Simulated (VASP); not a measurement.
# YN (Fm-3m) in VASP: further runs, part 2 of 2

VASP 6.6.1.

## 3. G0W0 quasiparticle levels, PBE

Input file POSCAR:

```
YN
1.0
    0.0000000000      2.4385000000      2.4385000000
    2.4385000000      0.0000000000      2.4385000000
    2.4385000000      2.4385000000      0.0000000000
Y N
1 1
Direct
    0.0000000000      0.0000000000      0.0000000000
    0.5000000000      0.5000000000      0.5000000000
```

Input file INCAR.step1:

```
PREC = Accurate
ENCUT = 350
EDIFF = 1E-8
ISMEAR = 0
SIGMA = 0.01
LREAL = F
LASPH = T
NELM = 60
ALGO = Normal
LWAVE = T
LCHARG = F
GGA = PE
```

Input file INCAR.step2:

```
PREC = Accurate
ENCUT = 350
EDIFF = 1E-8
ISMEAR = 0
SIGMA = 0.01
LREAL = F
LASPH = T
NELM = 1
ALGO = Exact
LWAVE = T
LCHARG = F
GGA = PE
NBANDS = 42
LOPTICS = T
ISTART = 1
```

Input file INCAR.step3:

```
PREC = Accurate
ENCUT = 350
EDIFF = 1E-8
ISMEAR = 0
SIGMA = 0.01
LREAL = F
LASPH = T
ALGO = EVGW0
LWAVE = F
LCHARG = F
GGA = PE
NELMGW = 1
NBANDS = 42
ENCUTGW = 150
NOMEGA = 48
PRECFOCK = Fast
ISTART = 1
NBANDSGW = 16
```

Input file KPOINTS:

```
regular mesh
0
Gamma
  3 3 3
```

Potentials or basis: VASP PAW PBE potentials, release 64 (Y_sv_GW, N_GW).

Started as:

```sh
$ cat potpaw_PBE.64/Y_sv_GW/POTCAR potpaw_PBE.64/N_GW/POTCAR > POTCAR
$ cp INCAR.step1 INCAR
$ mpirun -np 1 vasp_std > vasp.out
$ cp INCAR.step2 INCAR
$ mpirun -np 1 vasp_std > vasp.out
$ cp INCAR.step3 INCAR
$ mpirun -np 1 vasp_std > vasp.out
```

OUTCAR:

```text
PREC = Accurate
   ENCUT = 350
   EDIFF = 1E-8
   ISMEAR = 0
   LREAL = F
   LASPH = T
   GGA = PE
   NELMGW = 1
   ENCUTGW = 150
   PRECFOCK = Fast
   ISTART = 1

 Found      4 irreducible k-points:

 Following reciprocal coordinates:
            Coordinates               Weight
  0.000000  0.000000  0.000000      1.000000
  0.333333  0.000000  0.000000      8.000000
  0.333333  0.333333  0.000000      6.000000
 -0.333333  0.333333  0.000000     12.000000
   k-points           NKPTS =      4   k-points in BZ     NKDIM =     27   number of bands    NBANDS=     42
   number of dos      NEDOS =    301   number of ions     NIONS =      2
   total plane-waves  NPLWV =  13824
   dimension x,y,z NGX =    24 NGY =   24 NGZ =   24
   dimension x,y,z NGXF=    48 NGYF=   48 NGZF=   48
   ions per type =               1   1
   NGX,Y,Z   is equivalent  to a cutoff of  11.57, 11.57, 11.57 a.u.
   NGXF,Y,Z  is equivalent  to a cutoff of  23.14, 23.14, 23.14 a.u.
 SYSTEM =  unknown system
   PREC   = accura    normal or accurate (medium, high low for compatibility)
[... 33 lines left out ...]
   GGA     = PE    functional components
   LHFCALC =     T    Hartree Fock is set to
   PRECFOCK=fast      Normal, Fast or Accurate (Low or Medium for compatibility)
   ENCUT4O =  -1.0   cutoff for four orbital integrals eV
   NKREDX  =     1    reduce k-point grid by
   NKREDY  =     1    reduce k-point grid by
   NKREDZ  =     1    reduce k-point grid by
   AEXX    =    1.0000 exact exchange contribution
   HFSCREEN=    0.0000 screening length (either q_TF or 0.3 A-1)
   HFSCREENC=   0.0000 screening length for correlation (either q_TF or 0.3 A-1)
   ENCUTFOCK=  -1.0 apply spherical cutoff to Coloumb kernel
   IVDW    =     0    specifies the selected vdW correction
   LEPSILON=     F    determine dielectric tensor
   LRPA    =     F    only Hartree local field effects (RPA)
   LRPAFORCE           =     F    calculate RPA forces
   ENCUTGW             = 150.0    cutoff for response function in eV
   ENCUTGWSOFT         = 120.0    soft cutoff for Coulomb kernel in GW response function in eV
   ENCUTLF             =  -1.0    cutoff for local field effects
   NELMGW              =     1    number of iterations in solving QP/BSE equation
   NELMHF              =     1    number of iterations in the inner HF iteration
   NKREDLFX            =     1    NKREDLFY  =   1   NKREDLFZ  =   1
 non-spin polarized calculation
 Gauss-broadening in eV      SIGMA  =   0.01
  energy-cutoff  :      350.00
  volume of cell :       29.00
 maximum number of plane-waves:       432
 NGX is ok and might be reduce to    24
  NGX = 12; NGY = 12; NGZ = 12
   NGX = 11   NGY = 11   NGZ = 11
 maximum number of plane-waves:       129

 QP shifts <psi_nk| G(iteration)W_0 |psi_nk>: iteration 1
 for sc-GW calculations column KS-energies equals QP-energies in previous step
 and V_xc(KS)=  KS-energies - (<T + V_ion + V_H > + <T+V_H+V_ion>^1  + <V_x>^1)

 k-point   1 :       0.0000    0.0000    0.0000
  band No.  KS-energies  QP-energies   sigma(KS)   V_xc(KS)     V^pw_x(r,r')   Z            occupation Imag(sigma)

      1     -33.1262     -33.7988     -20.3341     -19.2470     -31.8831       0.6187       2.0000       1.5062
      2     -12.7829     -13.8172     -19.6501     -18.2191     -25.4886       0.7227       2.0000       0.5526
      3     -12.7829     -13.8172     -19.6501     -18.2191     -25.4886       0.7227       2.0000       0.5526
      4     -12.7829     -13.8172     -19.6501     -18.2191     -25.4886       0.7227       2.0000       0.5526
      5      -5.1073      -5.6680     -16.7833     -15.9121     -25.1277       0.6436       2.0000       1.2451
      6       7.9172       8.0688     -16.2901     -16.4969     -19.9933       0.7331       2.0000       0.2520
[... 55 lines left out ...]
      2     -13.5269     -14.5171     -18.9522     -17.5645     -25.2689       0.7136       2.0000       0.7609
      3     -13.4001     -14.4481     -19.1280     -17.6629     -25.2023       0.7152       2.0000       0.6772
      4     -12.9746     -14.0112     -19.4937     -18.0518     -25.3782       0.7189       2.0000       0.5674
      5      -3.9902      -4.5324     -17.7739     -16.9764     -25.7037       0.6799       2.0000       1.1518
      6       5.0387       4.9040     -14.1211     -13.9360     -17.9032       0.7278       2.0000       0.3492
[... 8 lines left out ...]
     15      20.7892      21.9095     -11.7196     -13.1616      -5.7857       0.7769       0.0000      -0.8431
     16      20.8293      21.9483     -12.0287     -13.4902      -6.0571       0.7657       0.0000      -0.8012
```

Wall time 63 s (1 thread of AMD EPYC, shared host); peak memory 0.13 GiB.

The run converged, but a check on its numbers failed (symmetry, net force, bounds or a known fault of this set-up), so they aren't taken as properties of the crystal.

Caveat: the k mesh is coarse (spacing up to 0.74 Å⁻¹), so the values aren't converged; the cutoff lies under the usual one of these potentials, so the numbers hold a large basis-set error; bands, screening cutoff and mesh are small and nothing is extrapolated, so the quasiparticle values aren't converged; an odd mesh through Γ misses points on the zone boundary, where band edges often lie.

## 4. G0W0 quasiparticle levels, PBE

POSCAR is that of step 3.

INCAR.step1, as its differences from that of step 3:

```diff
@@ -1,3 +1,3 @@
 PREC = Accurate
-ENCUT = 350
+ENCUT = 450
 EDIFF = 1E-8
```

Input file INCAR.step2:

```
PREC = Accurate
ENCUT = 450
EDIFF = 1E-8
ISMEAR = 0
SIGMA = 0.01
LREAL = F
LASPH = T
NELM = 1
ALGO = Exact
LWAVE = T
LCHARG = F
GGA = PE
NBANDS = 77
LOPTICS = T
ISTART = 1
```

INCAR.step3, as its differences from that of step 3:

```diff
@@ -1,3 +1,3 @@
 PREC = Accurate
-ENCUT = 350
+ENCUT = 450
 EDIFF = 1E-8
@@ -12,4 +12,4 @@
 NELMGW = 1
-NBANDS = 42
-ENCUTGW = 150
+NBANDS = 77
+ENCUTGW = 75
 NOMEGA = 48
```

KPOINTS is that of step 3.

Potentials or basis: VASP PAW PBE potentials, release 64 (Y_sv_GW, N_GW).

Started as:

```sh
$ cat potpaw_PBE.64/Y_sv_GW/POTCAR potpaw_PBE.64/N_GW/POTCAR > POTCAR
$ cp INCAR.step1 INCAR
$ mpirun -np 1 vasp_std > vasp.out
$ cp INCAR.step2 INCAR
$ mpirun -np 1 vasp_std > vasp.out
$ cp INCAR.step3 INCAR
$ mpirun -np 1 vasp_std > vasp.out
```

OUTCAR:

```text
PREC = Accurate
   ENCUT = 450
   EDIFF = 1E-8
   ISMEAR = 0
   LREAL = F
   LASPH = T
   GGA = PE
   NELMGW = 1
   ENCUTGW = 75
   PRECFOCK = Fast
   ISTART = 1

 Found      4 irreducible k-points:

 Following reciprocal coordinates:
            Coordinates               Weight
  0.000000  0.000000  0.000000      1.000000
  0.333333  0.000000  0.000000      8.000000
  0.333333  0.333333  0.000000      6.000000
 -0.333333  0.333333  0.000000     12.000000
   k-points           NKPTS =      4   k-points in BZ     NKDIM =     27   number of bands    NBANDS=     77
   number of dos      NEDOS =    301   number of ions     NIONS =      2
[... 60 lines left out ...]
   NELMHF              =     1    number of iterations in the inner HF iteration
   NKREDLFX            =     1    NKREDLFY  =   1   NKREDLFZ  =   1
 non-spin polarized calculation
 Gauss-broadening in eV      SIGMA  =   0.01
  energy-cutoff  :      450.00
  volume of cell :       29.00
 maximum number of plane-waves:       634
  NGX = 14; NGY = 14; NGZ = 14
   NGX = 11   NGY = 11   NGZ = 11
 maximum number of plane-waves:        51
 NGX is ok and might be reduce to    10

 QP shifts <psi_nk| G(iteration)W_0 |psi_nk>: iteration 1
 for sc-GW calculations column KS-energies equals QP-energies in previous step
 and V_xc(KS)=  KS-energies - (<T + V_ion + V_H > + <T+V_H+V_ion>^1  + <V_x>^1)

 k-point   1 :       0.0000    0.0000    0.0000
  band No.  KS-energies  QP-energies   sigma(KS)   V_xc(KS)     V^pw_x(r,r')   Z            occupation Imag(sigma)

      1     -33.1403     -34.2013     -20.9166     -19.2364     -31.8877       0.6315       2.0000       1.3273
      2     -12.7957     -13.9226     -19.7685     -18.2226     -25.4885       0.7290       2.0000       0.5471
      3     -12.7957     -13.9226     -19.7685     -18.2226     -25.4885       0.7290       2.0000       0.5471
      4     -12.7957     -13.9226     -19.7685     -18.2226     -25.4885       0.7290       2.0000       0.5471
      5      -5.0720      -5.7769     -16.9487     -15.8803     -25.0804       0.6598       2.0000       1.1325
      6       7.8537       7.8747     -16.4764     -16.5049     -20.0026       0.7383       2.0000       0.2564
[... 55 lines left out ...]
      2     -13.5386     -14.6361     -19.0939     -17.5697     -25.2671       0.7201       2.0000       0.7358
      3     -13.4134     -14.5635     -19.2608     -17.6667     -25.2020       0.7215       2.0000       0.6667
      4     -12.9876     -14.1205     -19.6187     -18.0557     -25.3788       0.7248       2.0000       0.5627
      5      -3.9481      -4.6164     -17.9213     -16.9502     -25.6596       0.6882       2.0000       1.0132
      6       5.0113       4.7108     -14.3589     -13.9479     -17.9221       0.7312       2.0000       0.3413
[... 8 lines left out ...]
     15      20.7814      21.5914     -12.1054     -13.1565      -5.7811       0.7706       0.0000      -0.8186
     16      20.8203      21.6508     -12.3808     -13.4698      -6.0424       0.7626       0.0000      -0.7759
```

OUTCAR.step1:

```text
PREC = Accurate
   ENCUT = 450
   EDIFF = 1E-8
   ISMEAR = 0
   LREAL = F
   LASPH = T
[... 165 lines left out ...]
 -----------------------------------------------------------------------------------
      0.00000      0.00000      0.00000        -0.000000     -0.000000      0.000000
      2.43850      2.43850      2.43850         0.000000      0.000000     -0.000000
 -----------------------------------------------------------------------------------
    total drift:                                0.000000     -0.000000     -0.000000

  FREE ENERGIE OF THE ION-ELECTRON SYSTEM (eV)
  ---------------------------------------------------
  free  energy   TOTEN  =       -20.1566940511 eV

  energy  without entropy=      -20.1566940511  energy(sigma->0) =      -20.15669405
```

It took 75 s on 1 thread of AMD EPYC, shared host; peak memory 0.15 GiB.

The run converged, but some of its settings lie outside the range that counts as converged, so its numbers aren't taken as properties of the crystal.

Results:

```
Band gap on the k mesh, mean-field level : 0.52 eV, indirect (least direct gap 1.04 eV)
Quasiparticle gap                        : 0.77 eV
Least direct quasiparticle gap           : 1.37 eV
```

Caveat: the k mesh is coarse (spacing up to 0.74 Å⁻¹), so the values aren't converged; the cutoff is under 1.25 times the usual one of these potentials, so pressure, stress and relaxed cells hold a basis-set (Pulay) error; bands, screening cutoff and mesh are small and nothing is extrapolated, so the quasiparticle values aren't converged; an odd mesh through Γ misses points on the zone boundary, where band edges often lie.

## 5. For comparison

An earlier run on the cell as given: functional PBE; potentials or basis VASP PAW PBE potentials, release 64 (Y_sv, N); cutoff 520 eV; k mesh 9 × 9 × 9; occupations fermi-dirac, width 0.05 eV; no spin polarisation.

* Pressure: 2.8 GPa
* Band gap on the k mesh: 0.24 eV, indirect (least direct gap 0.64 eV)
